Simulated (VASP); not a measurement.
# Sn2PbSe3 (P-3m1) in VASP: a series of runs

The runs below take Sn2PbSe3 through single point, with PBEsol.

Program: VASP 6.6.1. These are calculated values, not measurements. Logs are shortened: lines on timing, memory, paths and dates and some standing lists are left out, and cuts for length are marked.

## Step 1: The cell of the first run

It takes space group P-3m1 (No. 164, trigonal). The conventional cell has a = 4.224 Å, b = 4.224 Å, c = 10.349 Å, α = 90.00°, β = 90.00°, γ = 120.00°. Within 3.9 Å of Sn (site symmetry 3m) lie 6 Se at 2.96 to 2.97 Å. Pb (site symmetry -3m) has 6 Se at 3.03 Å within 4.0 Å. Se (site symmetry 3m) has 3 Sn at 2.96 Å and 3 Pb at 3.03 Å within 3.9 Å. Se (site symmetry -3m) has 6 Sn at 2.97 Å within 3.9 Å.

## Step 2: Single point, PBEsol

INCAR

```
  PREC = Accurate
  ENCUT = 520
  EDIFF = 1E-7
  ISMEAR = 0
  SIGMA = 0.01
  LREAL = False
  LASPH = True
  NELM = 60
  ALGO = Normal
  ISIF = 2
  LWAVE = False
  LCHARG = True
  GGA = PS
  LELF = True
  LVHAR = True
  NBANDS = 39
```

KPOINTS

```
Automatic mesh
0
Gamma
  6 6 2
```

POSCAR

```
Sn2PbSe3
1.0
    4.2235803362      0.0000000000      0.0000000000
   -2.1117906596      3.6577283230      0.0000000000
    0.0000000000      0.0000000000     10.3489448451
Sn Pb Se
2 1 3
Direct
    0.3333333333      0.6666666667      0.6638080000
    0.6666666667      0.3333333333      0.3361920000
    0.0000000000      0.0000000000      0.0000000000
    0.3333333333      0.6666666667      0.1732380000
    0.6666666667      0.3333333333      0.8267620000
    0.0000000000      0.0000000000      0.5000000000
```

Potentials or basis: VASP PAW PBE potentials, release 64 (Sn_d, Pb_d, Se).

Launch:

```
cat potpaw_PBE.64/Sn_d/POTCAR potpaw_PBE.64/Pb_d/POTCAR potpaw_PBE.64/Se/POTCAR > POTCAR
mpirun -np 1 vasp_std > vasp.out
```

OUTCAR:

```text
PREC = Accurate
   ENCUT = 520
   EDIFF = 1E-7
   ISMEAR = 0
   LREAL = False
   LASPH = True
   NELM = 60
   ISIF = 2
   GGA = PS

 ion  position               nearest neighbor table
   1  0.333  0.667  0.664-   5 2.96   5 2.96   5 2.96   6 2.97   6 2.97   6 2.97
   2  0.667  0.333  0.336-   4 2.96   4 2.96   4 2.96   6 2.97   6 2.97   6 2.97
   3  0.000  0.000  0.000-   5 3.03   4 3.03   5 3.03   4 3.03   5 3.03   4 3.03
   4  0.333  0.667  0.173-   2 2.96   2 2.96   2 2.96   3 3.03   3 3.03   3 3.03
   5  0.667  0.333  0.827-   1 2.96   1 2.96   1 2.96   3 3.03   3 3.03   3 3.03
   6  0.000  0.000  0.500-   2 2.97   1 2.97   2 2.97   1 2.97   2 2.97   1 2.97

  LATTYP: Found a hexagonal cell.
 ALAT       =     4.2235803362
 C/A-ratio  =     2.4502777315

  Lattice vectors:

 A1 = (   4.2235803362,   0.0000000000,   0.0000000000)
 A2 = (  -2.1117906596,   3.6577283230,   0.0000000000)
 A3 = (   0.0000000000,   0.0000000000,  10.3489448451)

Analysis of symmetry for initial positions (statically):
=====================================================================
 Subroutine PRICEL returns:
 Original cell was already a primitive cell.

 Routine SETGRP: Setting up the symmetry group for a
 hexagonal supercell.

 Subroutine GETGRP returns: Found 12 space group operations
 (whereof 12 operations were pure point group operations)
 out of a pool of 24 trial point group operations.

The static configuration has the point symmetry D_3d.

Analysis of symmetry for dynamics (positions and initial velocities):
=====================================================================
 Subroutine PRICEL returns:
 Original cell was already a primitive cell.

 Routine SETGRP: Setting up the symmetry group for a
 hexagonal supercell.

 Subroutine GETGRP returns: Found 12 space group operations
 (whereof 12 operations were pure point group operations)
 out of a pool of 24 trial point group operations.

The dynamic configuration has the point symmetry D_3d.

 Subroutine INISYM returns: Found 12 space group operations
 (whereof 12 operations are pure point group operations),
 and found     1 'primitive' translations

----------------------------------------------------------------------------------------
[... 89 lines left out ...]
   NELM   =     60;   NELMIN=  2; NELMDL= -5     # of ELM steps
   EDIFF  = 0.1E-06   stopping-criterion for ELM
   LREAL  =      F    real-space projection
   EDIFFG = 0.1E-05   stopping-criterion for IOM
   NSW    =      0    number of steps for IOM
   IBRION =     -1    ionic relax: 0-MD 1-quasi-New 2-CG
   NFREE  =      0    steps in history (QN), initial steepest desc. (CG)
   ISIF   =      2    stress and relaxation
   ISYM   =      2    0-nonsym 1-usesym 2-fastsym
   POTIM  = 0.5000    time-step for ionic-motion
   TEBEG  =    0.0;   TEEND  =   0.0 temperature during run
   PSTRESS=    0.0 pullay stress
   NELECT =      60.0000    total number of electrons
   NUPDOWN=      -1.0000    fix difference up-down
   EMIN   =  10.00;   EMAX   =-10.00  energy-range for DOS
   EFERMI =   0.00;   METHOD = LEGACY
   ISMEAR =     0;   SIGMA  =   0.01  broadening in eV -4-tet -1-fermi 0-gaus
   EFERMI_NEDOS =   21; number of points for ismear=-14 and -15
   IALGO  =     38    algorithm
   IMIX   =      4    mixing-type and parameters
     AMIX     =   0.40;   BMIX     =  1.00
     AMIX_MAG =   1.60;   BMIX_MAG =  1.00
  volume/ion in A,a.u.               =      26.65       179.82
  Fermi-wavevector in a.u.,A,eV,Ry     =   1.180853  2.231489 18.972150  1.394414
  Thomas-Fermi vector in A             =   2.317138
   LORBIT       =      0    0 simple, 1 ext, 2 COOP (PROOUT), +10 PAW based schemes
   GGA     = PS    functional components
   LHFCALC =     F    Hartree Fock is set to
   AEXX    =    0.0000 exact exchange contribution
   IVDW    =     0    specifies the selected vdW correction
   LEPSILON=     F    determine dielectric tensor
   LRPA    =     F    only Hartree local field effects (RPA)
 non-spin polarized calculation
 Gauss-broadening in eV      SIGMA  =   0.01
  energy-cutoff  :      520.00
  volume of cell :      159.88
 maximum number of plane-waves:      4341
 NGX is ok and might be reduce to    32
   NGX = 15   NGY = 15   NGZ = 39

 number of electron      59.9999997 magnetization

 Free energy of the ion-electron system (eV)
  ---------------------------------------------------
  ext. energy  EPLUGINS =         0.00000000
  ---------------------------------------------------
  free energy    TOTEN  =       -26.88396072 eV

  energy without entropy =      -26.88396072  energy(sigma->0) =      -26.88396072

 E-fermi :   5.7649     XC(G=0):  -9.9446

 val. band max:        5.6800911952   @ k =   0.5000   0.0000   0.5000
 cond. band min:       6.2008175472   @ k =   0.0000   0.0000   0.5000
 fundamental gap:      0.5207263520
 Fermi energy:         5.7649156065

 k-point     1 :       0.0000    0.0000    0.0000
  band No.  band energies     occupation
      1     -15.7189      2.00000
      2     -15.7189      2.00000
      3     -15.7138      2.00000
      4     -15.7138      2.00000
      5     -15.7108      2.00000
      6     -15.7097      2.00000
[... 577 lines left out ...]
     38      10.3345      0.00000
     39      10.4967      0.00000

------------------------ aborting loop because EDIFF is reached ----------------------------------------

  FORCE on cell =-STRESS in cart. coord.  units (eV):
  Direction    XX          YY          ZZ          XY          YZ          ZX
  --------------------------------------------------------------------------------------
  -------------------------------------------------------------------------------------
  Total        0.4221310      0.4221311      0.5643109     -0.0000001      0.0000000     -0.0000000
  in kB        4.2302842      4.2302852      5.6551055     -0.0000006      0.0000000     -0.0000000
  external PRESSURE =       4.7052250 kB  Pullay stress =       0.0000000 kB

 VOLUME and BASIS-vectors are now :
 -----------------------------------------------------------------------------
  energy-cutoff  :      520.00
  volume of cell :      159.88
      direct lattice vectors                 reciprocal lattice vectors
     4.223580336  0.000000000  0.000000000     0.236765947  0.136696898  0.000000000
    -2.111790660  3.657728323  0.000000000     0.000000000  0.273393733  0.000000000
     0.000000000  0.000000000 10.348944845     0.000000000  0.000000000  0.096628208

 POSITION                                       TOTAL-FORCE (eV/Angst)
 -----------------------------------------------------------------------------------
     -0.00000      2.43849      6.86971         0.000000      0.000000     -0.015504
      2.11179      1.21924      3.47923        -0.000000      0.000000      0.015504
      0.00000      0.00000      0.00000         0.000000      0.000000      0.000000
     -0.00000      2.43849      1.79283        -0.000000      0.000000      0.042476
      2.11179      1.21924      8.55611         0.000000     -0.000000     -0.042476
      0.00000      0.00000      5.17447         0.000000      0.000000      0.000000
 -----------------------------------------------------------------------------------
    total drift:                                0.000000      0.000000     -0.000000

  FREE ENERGIE OF THE ION-ELECTRON SYSTEM (eV)
  ---------------------------------------------------
  free  energy   TOTEN  =       -26.8839607176 eV

  energy  without entropy=      -26.8839607176  energy(sigma->0) =      -26.88396072
```

stdout:

```text
POSCAR found type information on POSCAR SnPbSe
 POSCAR found :  3 types and       6 ions
 scaLAPACK will be used
 -----------------------------------------------------------------------------
|                                                                             |
|                                                                             |
|     You enforced a specific xc type in the INCAR file but a different       |
|     I HOPE YOU KNOW WHAT YOU ARE DOING!                                     |
|                                                                             |
 -----------------------------------------------------------------------------

 LDA part: xc-table for (Slater+PW92), standard interpolation
 POSCAR, INCAR and KPOINTS ok, starting setup
 FFT: planning ... GRIDC
 FFT: planning ... GRID_SOFT
 FFT: planning ... GRID
 WAVECAR not read
 entering main loop
```

It took 2.2 min on 1 thread of AMD EPYC 7R13, shared host; peak memory 0.28 GiB.

What came out:

```
Free energy            : -26.8840 eV
Pressure               : 0.5 GPa
Largest force          : 0.042 eV/Å
Band gap on the k mesh : 0.52 eV
```

Forces in eV/Å, atoms in the order of the input:
```
Sn   0.000  0.000 -0.016
Sn   0.000  0.000  0.016
Pb   0.000  0.000  0.000
Se   0.000  0.000  0.042
Se   0.000  0.000 -0.042
Se   0.000  0.000  0.000
```

Caveat: the PAW data sets were made with another functional, which shifts forces and pressure a little; spin-orbit coupling is left out, which moves the levels of the heavy elements.

## Step 3: Single point, PBEsol

This run uses another cell than the first one, of 27.49 Å³/atom.

INCAR

```
ALGO     = Normal         # electronic algorithm
EDIFF    = 1E-7           # SCF threshold, eV
ENCUT    = 520            # plane-wave cutoff, eV
GGA      = PS             # functional
ISIF     = 2              # what is computed and relaxed
ISMEAR   = 0              # smearing method
LASPH    = True           # aspherical terms in the spheres
LCHARG   = False          # write CHGCAR
LREAL    = False          # projectors in reciprocal space
LWAVE    = False          # write WAVECAR
NBANDS   = 39             # bands
NELM     = 80             # most SCF steps
PREC     = Accurate       # precision mode
SIGMA    = 0.01           # smearing width, eV
```

KPOINTS

```
k-points
0
Gamma
  6 6 2
```

Edit POSCAR of step 2 so:

```diff
@@ -2,5 +2,5 @@
 1.0
-    4.2235803362      0.0000000000      0.0000000000
-   -2.1117906596      3.6577283230      0.0000000000
-    0.0000000000      0.0000000000     10.3489448451
+    4.2675791312      0.0000000000      0.0000000000
+   -2.1337900622      3.6958324019      0.0000000000
+    0.0000000000      0.0000000000     10.4567541127
 Sn Pb Se
```

Potentials or basis: VASP PAW PBE potentials, release 64 (Sn_d, Pb_d, Se).

Launch:

```
cat potpaw_PBE.64/Sn_d/POTCAR potpaw_PBE.64/Pb_d/POTCAR potpaw_PBE.64/Se/POTCAR > POTCAR
mpirun -np 1 vasp_std > vasp.out
```

OUTCAR:

```text
EDIFF = 1E-7
   ENCUT = 520
   GGA = PS
   ISIF = 2
   ISMEAR = 0
   LASPH = True
   LREAL = False
   NELM = 80
   PREC = Accurate

 ion  position               nearest neighbor table
   1  0.333  0.667  0.664-   5 3.00   5 3.00   5 3.00   6 3.00   6 3.00   6 3.00
   2  0.667  0.333  0.336-   4 3.00   4 3.00   4 3.00   6 3.00   6 3.00   6 3.00
   3  0.000  0.000  0.000-   5 3.06   4 3.06   5 3.06   4 3.06   5 3.06   4 3.06
   4  0.333  0.667  0.173-   2 3.00   2 3.00   2 3.00   3 3.06   3 3.06   3 3.06
   5  0.667  0.333  0.827-   1 3.00   1 3.00   1 3.00   3 3.06   3 3.06   3 3.06
   6  0.000  0.000  0.500-   2 3.00   1 3.00   2 3.00   1 3.00   2 3.00   1 3.00

  LATTYP: Found a hexagonal cell.
 ALAT       =     4.2675791312
 C/A-ratio  =     2.4502777315

  Lattice vectors:

 A1 = (   4.2675791312,   0.0000000000,   0.0000000000)
 A2 = (  -2.1337900622,   3.6958324019,   0.0000000000)
 A3 = (   0.0000000000,   0.0000000000,  10.4567541127)

Analysis of symmetry for initial positions (statically):
=====================================================================
 Subroutine PRICEL returns:
 Original cell was already a primitive cell.

 Routine SETGRP: Setting up the symmetry group for a
 hexagonal supercell.

 Subroutine GETGRP returns: Found 12 space group operations
 (whereof 12 operations were pure point group operations)
 out of a pool of 24 trial point group operations.

The static configuration has the point symmetry D_3d.

Analysis of symmetry for dynamics (positions and initial velocities):
=====================================================================
 Subroutine PRICEL returns:
 Original cell was already a primitive cell.

 Routine SETGRP: Setting up the symmetry group for a
 hexagonal supercell.
[... 119 lines left out ...]
   IALGO  =     38    algorithm
   IMIX   =      4    mixing-type and parameters
     AMIX     =   0.40;   BMIX     =  1.00
     AMIX_MAG =   1.60;   BMIX_MAG =  1.00
  volume/ion in A,a.u.               =      27.49       185.50
  Fermi-wavevector in a.u.,A,eV,Ry     =   1.168678  2.208482 18.582961  1.365809
  Thomas-Fermi vector in A             =   2.305162
   LORBIT       =      0    0 simple, 1 ext, 2 COOP (PROOUT), +10 PAW based schemes
   GGA     = PS    functional components
   LHFCALC =     F    Hartree Fock is set to
   AEXX    =    0.0000 exact exchange contribution
   IVDW    =     0    specifies the selected vdW correction
   LEPSILON=     F    determine dielectric tensor
   LRPA    =     F    only Hartree local field effects (RPA)
 non-spin polarized calculation
 Gauss-broadening in eV      SIGMA  =   0.01
  energy-cutoff  :      520.00
  volume of cell :      164.93
 maximum number of plane-waves:      4476
 NGX is ok and might be reduce to    32
   NGX = 15   NGY = 15   NGZ = 39

 number of electron      59.9999998 magnetization

 Free energy of the ion-electron system (eV)
  ---------------------------------------------------
  ext. energy  EPLUGINS =         0.00000000
  ---------------------------------------------------
  free energy    TOTEN  =       -26.87325483 eV

  energy without entropy =      -26.87325483  energy(sigma->0) =      -26.87325483

 E-fermi :   5.4007     XC(G=0):  -9.8025

 val. band max:        5.3559393506   @ k =   0.5000   0.0000   0.5000
 cond. band min:       5.7460570676   @ k =   0.0000   0.0000   0.5000
 fundamental gap:      0.3901177170
 Fermi energy:         5.4007420824

 k-point     1 :       0.0000    0.0000    0.0000
  band No.  band energies     occupation
      1     -16.0670      2.00000
      2     -16.0670      2.00000
      3     -16.0626      2.00000
      4     -16.0626      2.00000
      5     -16.0614      2.00000
      6     -16.0604      2.00000
[... 577 lines left out ...]
     38       9.8877      0.00000
     39      10.0341      0.00000

------------------------ aborting loop because EDIFF is reached ----------------------------------------

  FORCE on cell =-STRESS in cart. coord.  units (eV):
  Direction    XX          YY          ZZ          XY          YZ          ZX
  --------------------------------------------------------------------------------------
  -------------------------------------------------------------------------------------
  Total       -1.2876017     -1.2876020     -1.1688989      0.0000002      0.0000000      0.0000000
  in kB      -12.5083886    -12.5083917    -11.3552519      0.0000017      0.0000000      0.0000000
  external PRESSURE =     -12.1240107 kB  Pullay stress =       0.0000000 kB

 VOLUME and BASIS-vectors are now :
 -----------------------------------------------------------------------------
  energy-cutoff  :      520.00
  volume of cell :      164.93
      direct lattice vectors                 reciprocal lattice vectors
     4.267579131  0.000000000  0.000000000     0.234324888  0.135287551  0.000000000
    -2.133790062  3.695832402  0.000000000     0.000000000  0.270575040  0.000000000
     0.000000000  0.000000000 10.456754113     0.000000000  0.000000000  0.095631970

 POSITION                                       TOTAL-FORCE (eV/Angst)
 -----------------------------------------------------------------------------------
     -0.00000      2.46389      6.94128         0.000000     -0.000000     -0.012495
      2.13379      1.23194      3.51548        -0.000000      0.000000      0.012495
      0.00000      0.00000      0.00000        -0.000000      0.000000      0.000000
     -0.00000      2.46389      1.81151         0.000000      0.000000      0.029634
      2.13379      1.23194      8.64525        -0.000000     -0.000000     -0.029634
      0.00000      0.00000      5.22838        -0.000000      0.000000      0.000000
 -----------------------------------------------------------------------------------
    total drift:                                0.000000      0.000000     -0.000000

  FREE ENERGIE OF THE ION-ELECTRON SYSTEM (eV)
  ---------------------------------------------------
  free  energy   TOTEN  =       -26.8732548335 eV

  energy  without entropy=      -26.8732548335  energy(sigma->0) =      -26.87325483
```

It took 2.1 min on 1 thread of AMD EPYC 7R13, shared host; peak memory 0.28 GiB.

What came out:

* Free energy: -26.8733 eV
* Pressure: -1.2 GPa
* Largest force: 0.030 eV/Å
* Band gap on the k mesh: 0.39 eV

Forces in eV/Å, atoms in the order of the input:
```
Sn   0.000  0.000 -0.012
Sn   0.000  0.000  0.012
Pb   0.000  0.000  0.000
Se   0.000  0.000  0.030
Se   0.000  0.000 -0.030
Se   0.000  0.000  0.000
```

Stress tensor (GPa, compression positive):
```
-1.25  0.00  0.00
 0.00 -1.25  0.00
 0.00  0.00 -1.14
```

Levels at points of the mesh, in eV from the valence-band top:
```tsv
k point	band 28	band 29	band 30	band 31	band 32	band 33
(0.00, 0.00, 0.00)	-1.86	-0.67	-0.55	1.14	1.54	1.83
(0.50, 0.00, 0.00)	-2.43	-1.52	-1.18	1.60	1.65	2.44
(0.00, 0.00, 0.50)	-1.48	-1.48	0.00	0.39	1.35	1.35
(0.50, 0.00, 0.50)	-1.80	-1.80	0.00	0.41	1.35	1.36
```

Caveat: the PAW data sets were made with another functional, which shifts forces and pressure a little; spin-orbit coupling is left out, which moves the levels of the heavy elements.

## Step 4: Single point, PBEsol

This run uses another cell than the first one, of 28.33 Å³/atom.

INCAR

```
PREC = Accurate ; ENCUT = 520
EDIFF = 1E-7 ; ISMEAR = 0
SIGMA = 0.01 ; LREAL = False
LASPH = True ; NELM = 60
ALGO = Normal ; ISIF = 2
LWAVE = False ; LCHARG = False
GGA = PS ; NBANDS = 39
```

KPOINTS

```
Automatic mesh
0
Gamma
  6 6 2
```

Edit POSCAR of step 3 so:

```diff
@@ -2,5 +2,5 @@
 1.0
-    4.2675791312      0.0000000000      0.0000000000
-   -2.1337900622      3.6958324019      0.0000000000
-    0.0000000000      0.0000000000     10.4567541127
+    4.3106889088      0.0000000000      0.0000000000
+   -2.1553449561      3.7331665692      0.0000000000
+    0.0000000000      0.0000000000     10.5623850410
 Sn Pb Se
```

Launch:

```
cat potpaw_PBE.64/Sn_d/POTCAR potpaw_PBE.64/Pb_d/POTCAR potpaw_PBE.64/Se/POTCAR > POTCAR
mpirun -np 1 vasp_std > vasp.out
```

It took 2.1 min on 1 thread of AMD EPYC 7R13, shared host; peak memory 0.28 GiB.

The run converged. Its results:

| Item | Value |
| --- | --- |
| Free energy | -26.8136 eV |
| Pressure | -2.6 GPa |
| Largest force | 0.019 eV/Å |
| Band gap on the k mesh | 0.27 eV |

Forces on the atoms (eV/Å):
```
Sn   0.000  0.000 -0.011
Sn   0.000  0.000  0.011
Pb   0.000  0.000  0.000
Se   0.000  0.000  0.019
Se   0.000  0.000 -0.019
Se   0.000  0.000  0.000
```

Stress tensor (GPa, compression positive):
```
-2.67  0.00  0.00
 0.00 -2.67  0.00
 0.00  0.00 -2.58
```

Levels at points of the mesh, in eV from the valence-band top:
| k point | band 28 | band 29 | band 30 | band 31 | band 32 | band 33 |
| --- | --- | --- | --- | --- | --- | --- |
| (0.00, 0.00, 0.00) | -1.81 | -0.72 | -0.60 | 1.07 | 1.46 | 1.81 |
| (0.50, 0.00, 0.00) | -2.35 | -1.52 | -1.20 | 1.55 | 1.59 | 2.39 |
| (0.00, 0.00, 0.50) | -1.49 | -1.48 | 0.00 | 0.27 | 1.34 | 1.34 |
| (0.50, 0.00, 0.50) | -1.75 | -1.75 | 0.00 | 0.29 | 1.35 | 1.36 |

Caveat: the PAW data sets were made with another functional, which shifts forces and pressure a little; spin-orbit coupling is left out, which moves the levels of the heavy elements. A k mesh can miss the band edges.

(Continued in part 2 of 2.)
